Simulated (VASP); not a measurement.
# ZrHg (P4/mmm) in VASP: a series of runs

The runs below take ZrHg through single point, relaxation of shape and atoms at fixed volume, with PBEsol.

All numbers are computed with VASP 6.6.1; they aren't measurements. Logs are shortened: lines on timing, memory, paths and dates and some standing lists are left out, and cuts for length are marked.

## (1) The cell of the first run

The structure is tetragonal, space group P4/mmm (No. 123). Conventional cell: a = 3.173 Å, b = 3.173 Å, c = 4.062 Å, α = 90.00°, β = 90.00°, γ = 90.00°. Zr (site symmetry 4/mmm) has 8 Hg at 3.03 Å and 4 Zr at 3.17 Å within 4.0 Å. Hg (site symmetry 4/mmm) has 8 Zr at 3.03 Å and 4 Hg at 3.17 Å within 4.0 Å.

## (2) Single point, PBEsol (uniaxial strain along c: -4.5 %, then relaxed in part)

INCAR

```
PREC = Accurate
ENCUT = 520
EDIFF = 1E-6
ISMEAR = 0
SIGMA = 0.1
LREAL = F
LASPH = T
NELM = 60
ALGO = Fast
ISIF = 2
LWAVE = F
LCHARG = T
GGA = PS
LELF = T
LVHAR = T
NBANDS = 19
```

KPOINTS

```
regular mesh
0
Gamma
  14 14 10
```

POSCAR

```
ZrHg
1.0
    3.1734895066      0.0000000000      0.0000000000
    0.0000000000      3.1734895066      0.0000000000
    0.0000000000      0.0000000000      4.0616034585
Zr Hg
1 1
Direct
    0.5000000000      0.5000000000      0.5000000000
    0.0000000000      0.0000000000      0.0000000000
```

Potentials or basis: VASP PAW PBE potentials, release 64 (Zr_sv, Hg).

Command:

```bash
$ cat potpaw_PBE.64/Zr_sv/POTCAR potpaw_PBE.64/Hg/POTCAR > POTCAR
$ mpirun -np 1 vasp_std > vasp.out
```

OUTCAR:

```text
PREC = Accurate
   ENCUT = 520
   EDIFF = 1E-6
   ISMEAR = 0
   LREAL = F
   LASPH = T
   NELM = 60
   ISIF = 2
   GGA = PS

 ion  position               nearest neighbor table
   1  0.500  0.500  0.500-   2 3.03   2 3.03   2 3.03   2 3.03   2 3.03   2 3.03   2 3.03   2 3.03

   2  0.000  0.000  0.000-   1 3.03   1 3.03   1 3.03   1 3.03   1 3.03   1 3.03   1 3.03   1 3.03

  LATTYP: Found a simple tetragonal cell.
 ALAT       =     3.1734895066
 C/A-ratio  =     1.2798540692

  Lattice vectors:

 A1 = (   3.1734895066,   0.0000000000,   0.0000000000)
 A2 = (   0.0000000000,   3.1734895066,   0.0000000000)
 A3 = (   0.0000000000,   0.0000000000,   4.0616034585)

Analysis of symmetry for initial positions (statically):
=====================================================================
 Subroutine PRICEL returns:
 Original cell was already a primitive cell.

 Routine SETGRP: Setting up the symmetry group for a
 simple tetragonal supercell.

 Subroutine GETGRP returns: Found 16 space group operations
 (whereof 16 operations were pure point group operations)
 out of a pool of 16 trial point group operations.

The static configuration has the point symmetry D_4h.

Analysis of symmetry for dynamics (positions and initial velocities):
=====================================================================
 Subroutine PRICEL returns:
 Original cell was already a primitive cell.

 Routine SETGRP: Setting up the symmetry group for a
 simple tetragonal supercell.

 Subroutine GETGRP returns: Found 16 space group operations
 (whereof 16 operations were pure point group operations)
 out of a pool of 16 trial point group operations.

The dynamic configuration has the point symmetry D_4h.

 Subroutine INISYM returns: Found 16 space group operations
 (whereof 16 operations are pure point group operations),
 and found     1 'primitive' translations

----------------------------------------------------------------------------------------

                                     Primitive cell

  volume of cell :      40.9046

  direct lattice vectors                    reciprocal lattice vectors
     3.173489507  0.000000000  0.000000000     0.315110542  0.000000000  0.000000000
     0.000000000  3.173489507  0.000000000     0.000000000  0.315110542  0.000000000
     0.000000000  0.000000000  4.061603458     0.000000000  0.000000000  0.246208181

  length of vectors
     3.173489507  3.173489507  4.061603458     0.315110542  0.315110542  0.246208181

  position of ions in fractional coordinates (direct lattice)
     0.500000000  0.500000000  0.500000000
     0.000000000  0.000000000  0.000000000

  ion indices of the primitive-cell ions
   primitive index   ion index
                 1           1
                 2           2

----------------------------------------------------------------------------------------

 KPOINTS: regular mesh

Automatic generation of k-mesh.
 Grid dimensions read from file:
 generate k-points for:   14   14   10

 Generating k-lattice:

  Cartesian coordinates                     Fractional coordinates (reciprocal lattice)
     0.022507896  0.000000000  0.000000000     0.071428571  0.000000000  0.000000000
     0.000000000  0.022507896  0.000000000     0.000000000  0.071428571  0.000000000
     0.000000000  0.000000000  0.024620818     0.000000000  0.000000000  0.100000000

  Length of vectors
     0.022507896  0.022507896  0.024620818

  Shift w.r.t. Gamma in fractional coordinates (k-lattice)
     0.000000000  0.000000000  0.000000000

 Subroutine IBZKPT returns following result:
 ===========================================

 Found    216 irreducible k-points:

 Following reciprocal coordinates:
            Coordinates               Weight
  0.000000  0.000000  0.000000      1.000000
  0.071429  0.000000  0.000000      4.000000
  0.142857  0.000000  0.000000      4.000000
  0.214286  0.000000  0.000000      4.000000
  0.285714  0.000000  0.000000      4.000000
  0.357143  0.000000  0.000000      4.000000
[... 16 lines left out ...]
  0.285714  0.214286  0.000000      8.000000
  0.357143  0.214286  0.000000      8.000000
 [... further k-points ...]
   k-points           NKPTS =    216   k-points in BZ     NKDIM =    216   number of bands    NBANDS=     19
   number of dos      NEDOS =    301   number of ions     NIONS =      2
   total plane-waves  NPLWV =  17280
   dimension x,y,z NGX =    24 NGY =   24 NGZ =   30
   dimension x,y,z NGXF=    48 NGYF=   48 NGZF=   60
   ions per type =               1   1
   NGX,Y,Z   is equivalent  to a cutoff of  12.57, 12.57, 12.28 a.u.
   NGXF,Y,Z  is equivalent  to a cutoff of  25.15, 25.15, 24.56 a.u.
 SYSTEM =  unknown system
   PREC   = accura    normal or accurate (medium, high low for compatibility)
   ISTART =      0    job   : 0-new  1-cont  2-samecut
   ICHARG =      2    charge: 1-file 2-atom 10-const
   ISPIN  =      1    spin polarized calculation?
   LNONCOLLINEAR =      F non collinear calculations
   LSORBIT =      F    spin-orbit coupling
   LASPH  =      T    aspherical Exc in radial PAW
   ENCUT  =  520.0 eV  38.22 Ry    6.18 a.u.   5.90  5.90  7.55*2*pi/ulx,y,z
   NELM   =     60;   NELMIN=  2; NELMDL= -5     # of ELM steps
   EDIFF  = 0.1E-05   stopping-criterion for ELM
   LREAL  =      F    real-space projection
   EDIFFG = 0.1E-04   stopping-criterion for IOM
   NSW    =      0    number of steps for IOM
   IBRION =     -1    ionic relax: 0-MD 1-quasi-New 2-CG
   NFREE  =      0    steps in history (QN), initial steepest desc. (CG)
   ISIF   =      2    stress and relaxation
   ISYM   =      2    0-nonsym 1-usesym 2-fastsym
   POTIM  = 0.5000    time-step for ionic-motion
   TEBEG  =    0.0;   TEEND  =   0.0 temperature during run
   PSTRESS=    0.0 pullay stress
   NELECT =      24.0000    total number of electrons
   NUPDOWN=      -1.0000    fix difference up-down
   EMIN   =  10.00;   EMAX   =-10.00  energy-range for DOS
   EFERMI =   0.00;   METHOD = LEGACY
   ISMEAR =     0;   SIGMA  =   0.10  broadening in eV -4-tet -1-fermi 0-gaus
   EFERMI_NEDOS =   21; number of points for ismear=-14 and -15
   IALGO  =     68    algorithm
   IMIX   =      4    mixing-type and parameters
     AMIX     =   0.40;   BMIX     =  1.00
     AMIX_MAG =   1.60;   BMIX_MAG =  1.00
  volume/ion in A,a.u.               =      20.45       138.02
  Fermi-wavevector in a.u.,A,eV,Ry     =   1.370528  2.589923 25.556476  1.878348
  Thomas-Fermi vector in A             =   2.496307
   LORBIT       =      0    0 simple, 1 ext, 2 COOP (PROOUT), +10 PAW based schemes
   GGA     = PS    functional components
   LHFCALC =     F    Hartree Fock is set to
   AEXX    =    0.0000 exact exchange contribution
   IVDW    =     0    specifies the selected vdW correction
   LEPSILON=     F    determine dielectric tensor
   LRPA    =     F    only Hartree local field effects (RPA)
 non-spin polarized calculation
 RMM-DIIS sequential band-by-band and
 Gauss-broadening in eV      SIGMA  =   0.10
  energy-cutoff  :      520.00
  volume of cell :       40.90
 maximum number of plane-waves:      1128
 NGX is ok and might be reduce to    24
   NGX = 11   NGY = 11   NGZ = 15

 number of electron      24.0000001 magnetization

 Free energy of the ion-electron system (eV)
  ---------------------------------------------------
  ext. energy  EPLUGINS =         0.00000000
  ---------------------------------------------------
  free energy    TOTEN  =       -10.24040393 eV

  energy without entropy =      -10.22845425  energy(sigma->0) =      -10.23442909

 E-fermi :   7.1753     XC(G=0): -11.8662

 val. band max:        7.1739684298   @ k =   0.2857   0.2143   0.1000
 cond. band min:       7.1793675870   @ k =   0.3571   0.0000   0.3000
 fundamental gap:      0.0053991572
 Fermi energy:         7.1753414189

 k-point     1 :       0.0000    0.0000    0.0000
  band No.  band energies     occupation
      1     -41.6513      2.00000
      2     -19.8117      2.00000
      3     -19.3871      2.00000
      4     -19.3871      2.00000
      5      -1.7494      2.00000
      6      -1.0844      2.00000
[... 11 lines left out ...]
     18      14.7036      0.00000
     19      16.2008      0.00000

 k-point     2 :       0.0714    0.0000    0.0000
  band No.  band energies     occupation
      1     -41.6486      2.00000
      2     -19.8090      2.00000
      3     -19.4177      2.00000
      4     -19.3846      2.00000
      5      -1.6514      2.00000
      6      -1.0440      2.00000
[... 11 lines left out ...]
     18      15.0140      0.00000
     19      16.6262      0.00000

 k-point     3 :       0.1429    0.0000    0.0000
  band No.  band energies     occupation
      1     -41.6412      2.00000
      2     -19.8011      2.00000
      3     -19.5025      2.00000
      4     -19.3778      2.00000
      5      -1.3925      2.00000
      6      -0.9010      2.00000
[... 11 lines left out ...]
     18      15.7728      0.00000
     19      16.9622      0.00000

 k-point     4 :       0.2143    0.0000    0.0000
  band No.  band energies     occupation
      1     -41.6303      2.00000
      2     -19.7898      2.00000
      3     -19.6231      2.00000
      4     -19.3678      2.00000
      5      -1.1317      2.00000
      6      -0.5359      2.00000
[... 11 lines left out ...]
     18      16.7709      0.00000
     19      16.9102      0.00000

 k-point     5 :       0.2857    0.0000    0.0000
  band No.  band energies     occupation
      1     -41.6182      2.00000
      2     -19.7771      2.00000
      3     -19.7540      2.00000
      4     -19.3567      2.00000
      5      -0.9789      2.00000
      6      -0.3519      2.00000
[... 11 lines left out ...]
     18      16.5882      0.00000
     19      17.9227      0.00000

 k-point     6 :       0.3571    0.0000    0.0000
  band No.  band energies     occupation
      1     -41.6073      2.00000
      2     -19.8696      2.00000
      3     -19.7657      2.00000
      4     -19.3467      2.00000
      5      -0.8807      2.00000
      6      -0.3553      2.00000
[... 11 lines left out ...]
     18      16.0672      0.00000
     19      19.1980      0.00000

 k-point     7 :       0.4286    0.0000    0.0000
  band No.  band energies     occupation
      1     -41.5997      2.00000
      2     -19.9484      2.00000
      3     -19.7578      2.00000
      4     -19.3398      2.00000
      5      -0.8202      2.00000
      6      -0.4164      2.00000
[... 11 lines left out ...]
     18      16.6029      0.00000
     19      19.2271      0.00000

 k-point     8 :       0.5000    0.0000    0.0000
  band No.  band energies     occupation
      1     -41.5970      2.00000
      2     -19.9762      2.00000
      3     -19.7549      2.00000
      4     -19.3373      2.00000
      5      -0.7993      2.00000
      6      -0.4379      2.00000
[... 256 lines left out ...]
 k-point    20 :       0.4286    0.1429    0.0000
  band No.  band energies     occupation
      1     -41.5900      2.00000
      2     -19.9314      2.00000
      3     -19.7444      2.00000
      4     -19.4467      2.00000
      5      -0.5425      2.00000
      6      -0.4769      2.00000
[... 11 lines left out ...]
     18      16.7900      0.00000
     19      17.4855      0.00000

 k-point    21 :       0.5000    0.1429    0.0000
  band No.  band energies     occupation
      1     -41.5873      2.00000
      2     -19.9589      2.00000
      3     -19.7414      2.00000
      4     -19.4438      2.00000
      5      -0.5192      2.00000
      6      -0.4995      2.00000
[... 11 lines left out ...]
     18      17.8641      0.00000
     19      18.0204      0.00000

 k-point    22 :       0.2143    0.2143    0.0000
  band No.  band energies     occupation
      1     -41.6097      2.00000
      2     -19.7655      2.00000
      3     -19.6082      2.00000
      4     -19.5855      2.00000
      5      -0.5058      2.00000
      6      -0.4174      2.00000
[... 11 lines left out ...]
     18      14.4236      0.00000
     19      17.8576      0.00000

 k-point    23 :       0.2857    0.2143    0.0000
  band No.  band energies     occupation
      1     -41.5978      2.00000
      2     -19.7515      2.00000
      3     -19.7250      2.00000
      4     -19.5809      2.00000
      5      -0.4688      2.00000
      6      -0.3812      2.00000
[... 11 lines left out ...]
     18      15.1173      0.00000
     19      17.7199      0.00000

 k-point    24 :       0.3571    0.2143    0.0000
  band No.  band energies     occupation
      1     -41.5871      2.00000
      2     -19.8369      2.00000
      3     -19.7389      2.00000
      4     -19.5678      2.00000
      5      -0.4987      2.00000
      6      -0.4759      2.00000
[... 11 lines left out ...]
     18      15.8466      0.00000
     19      17.3904      0.00000

 [... further k-points ...]
[... 5 lines left out ...]
  --------------------------------------------------------------------------------------
  -------------------------------------------------------------------------------------
  Total        0.1113132      0.1113132      0.7451958      0.0000000     -0.0000000      0.0000000
  in kB        4.3599905      4.3599905     29.1883336      0.0000000     -0.0000000      0.0000000
  external PRESSURE =      12.6361049 kB  Pullay stress =       0.0000000 kB

 VOLUME and BASIS-vectors are now :
 -----------------------------------------------------------------------------
  energy-cutoff  :      520.00
  volume of cell :       40.90
      direct lattice vectors                 reciprocal lattice vectors
     3.173489507  0.000000000  0.000000000     0.315110542  0.000000000  0.000000000
     0.000000000  3.173489507  0.000000000     0.000000000  0.315110542  0.000000000
     0.000000000  0.000000000  4.061603458     0.000000000  0.000000000  0.246208181

 POSITION                                       TOTAL-FORCE (eV/Angst)
 -----------------------------------------------------------------------------------
      1.58674      1.58674      2.03080         0.000000      0.000000      0.000000
      0.00000      0.00000      0.00000         0.000000      0.000000      0.000000
 -----------------------------------------------------------------------------------
    total drift:                                0.000000      0.000000     -0.000000

  FREE ENERGIE OF THE ION-ELECTRON SYSTEM (eV)
  ---------------------------------------------------
  free  energy   TOTEN  =       -10.2404039277 eV

  energy  without entropy=      -10.2284542450  energy(sigma->0) =      -10.23442909
```

Run time: 71 s. Hardware: 1 thread of Intel Xeon Platinum 8488C (Sapphire Rapids), shared host; peak memory 0.27 GiB.

What came out:

* Free energy: -10.2404 eV
* Pressure: 1.3 GPa
* Band gap on the k mesh: zero (band 12 reaches 7.90 eV, above the bottom of band 13 at 6.57 eV)

Stress tensor (GPa, compression positive):
```
0.44 0.00 0.00
0.00 0.44 0.00
0.00 0.00 2.92
```

Caveat: the cell differs from its parent crystal (uniaxial strain along c: -4.5 %, then relaxed in part); the PAW data sets were made with another functional, which shifts forces and pressure a little; spin-orbit coupling is left out, which moves the levels of the heavy elements.

## (3) Single point, PBEsol (uniaxial strain along c: +1.5 %)

INCAR

```
SYSTEM = ZrHg
PREC = Accurate
ENCUT = 520
EDIFF = 1E-7
ISMEAR = 0
SIGMA = 0.1
LREAL = .False.
LASPH = .True.
NELM = 80
ALGO = Fast
ISIF = 2
LWAVE = .False.
LCHARG = .False.
GGA = PS
NBANDS = 19
```

KPOINTS

```
Automatic mesh
0
Gamma
  14 14 10
  0 0 0
```

POSCAR

```
ZrHg
1.0
    3.0911116866      0.0000000000      0.0000000000
    0.0000000000      3.0911116866      0.0000000000
    0.0000000000      0.0000000000      4.3167827334
Zr Hg
1 1
Direct
    0.5000000000      0.5000000000      0.5000000000
    0.0000000000      0.0000000000      0.0000000000
```

Potentials or basis: VASP PAW PBE potentials, release 64 (Zr_sv, Hg).

Command:

```bash
$ cat potpaw_PBE.64/Zr_sv/POTCAR potpaw_PBE.64/Hg/POTCAR > POTCAR
$ mpirun -np 1 vasp_std > vasp.out
```

It took 89 s on 1 thread of Intel Xeon Platinum 8488C (Sapphire Rapids), shared host; peak memory 0.28 GiB.

The run converged. Its results:

```
Free energy            : -10.2551 eV
Pressure               : -0.6 GPa
Band gap on the k mesh : zero (band 12 reaches 7.94 eV, above the bottom of band 13 at 6.47 eV)
```

Stress tensor (GPa, compression positive):
```
-0.13  0.00  0.00
 0.00 -0.13  0.00
 0.00  0.00 -1.54
```

Levels at points of the mesh, in eV from the Fermi level:
```tsv
k point	band 10	band 11	band 12	band 13	band 14	band 15
(0.00, 0.00, 0.00)	-6.60	-0.95	-0.78	1.10	3.40	3.40
(0.50, 0.00, 0.00)	-3.70	-3.53	-1.65	-0.64	1.87	3.24
(0.50, 0.50, 0.00)	-2.79	0.64	0.64	1.53	1.53	2.03
(0.00, 0.00, 0.50)	-6.45	-4.56	-1.24	0.89	2.14	2.14
(0.50, 0.00, 0.50)	-4.15	-1.44	-0.57	-0.06	2.52	2.97
(0.50, 0.50, 0.50)	-2.83	-2.08	-2.08	0.22	2.66	6.14
```

Caveat: the cell differs from its parent crystal (uniaxial strain along c: +1.5 %); the PAW data sets were made with another functional, which shifts forces and pressure a little; spin-orbit coupling is left out, which moves the levels of the heavy elements.

## (4) Single point, PBEsol (uniaxial strain along c: +4.5 %, then relaxed in part)

INCAR

```
SYSTEM = ZrHg
  PREC = Accurate
  ENCUT = 520
  EDIFF = 1E-6
  ISMEAR = 0
  SIGMA = 0.1
  LREAL = .FALSE.
  LASPH = .TRUE.
  NELM = 100
  ALGO = Fast
  ISIF = 2
  LWAVE = .FALSE.
  LCHARG = .FALSE.
  GGA = PS
  NBANDS = 19
```

KPOINTS

```
Automatic mesh
0
G
  14 14 10
  0 0 0
```

POSCAR

```
ZrHg
1.0
    3.0502887364      0.0000000000      0.0000000000
    0.0000000000      3.0502887364      0.0000000000
    0.0000000000      0.0000000000      4.4443723709
Zr Hg
1 1
Direct
    0.5000000000      0.5000000000      0.5000000000
    0.0000000000      0.0000000000      0.0000000000
```

Command:

```bash
$ cat potpaw_PBE.64/Zr_sv/POTCAR potpaw_PBE.64/Hg/POTCAR > POTCAR
$ mpirun -np 1 vasp_std > vasp.out
```

Wall time 83 s (1 thread of Intel Xeon Platinum 8488C (Sapphire Rapids), shared host); peak memory 0.29 GiB.

Results (log left out):

| Quantity | Value |
| --- | --- |
| Free energy | -10.2331 eV |
| Pressure | -1.1 GPa |
| Band gap on the k mesh | zero (band 12 reaches 8.10 eV, above the bottom of band 13 at 6.41 eV) |

Stress tensor (GPa, compression positive):
```
 0.40  0.00  0.00
 0.00  0.40  0.00
 0.00  0.00 -4.17
```

Levels at points of the mesh, in eV from the Fermi level:
```csv
k point,band 8,band 9,band 10,band 11,band 12,band 13,band 14,band 15,band 16,band 17
"(0.00, 0.00, 0.00)",-7.00,-7.00,-6.50,-1.06,-1.00,0.69,3.46,3.46,4.74,7.62
"(0.50, 0.00, 0.00)",-7.10,-6.83,-3.62,-3.32,-1.81,-0.67,2.01,3.39,6.47,6.57
"(0.50, 0.50, 0.00)",-7.45,-5.86,-2.64,0.81,0.81,1.38,1.38,2.18,4.09,6.18
"(0.00, 0.00, 0.50)",-6.91,-6.55,-6.50,-4.60,-1.30,0.54,2.36,2.36,4.68,11.69
"(0.50, 0.00, 0.50)",-7.12,-6.92,-3.98,-1.49,-0.67,0.00,2.53,2.84,3.63,4.61
"(0.50, 0.50, 0.50)",-6.84,-5.86,-2.87,-1.96,-1.96,0.52,2.54,6.40,6.78,6.78
```

Caveat: the cell differs from its parent crystal (uniaxial strain along c: +4.5 %, then relaxed in part); the PAW data sets were made with another functional, which shifts forces and pressure a little; spin-orbit coupling is left out, which moves the levels of the heavy elements.

(Continued in part 2 of 2.)
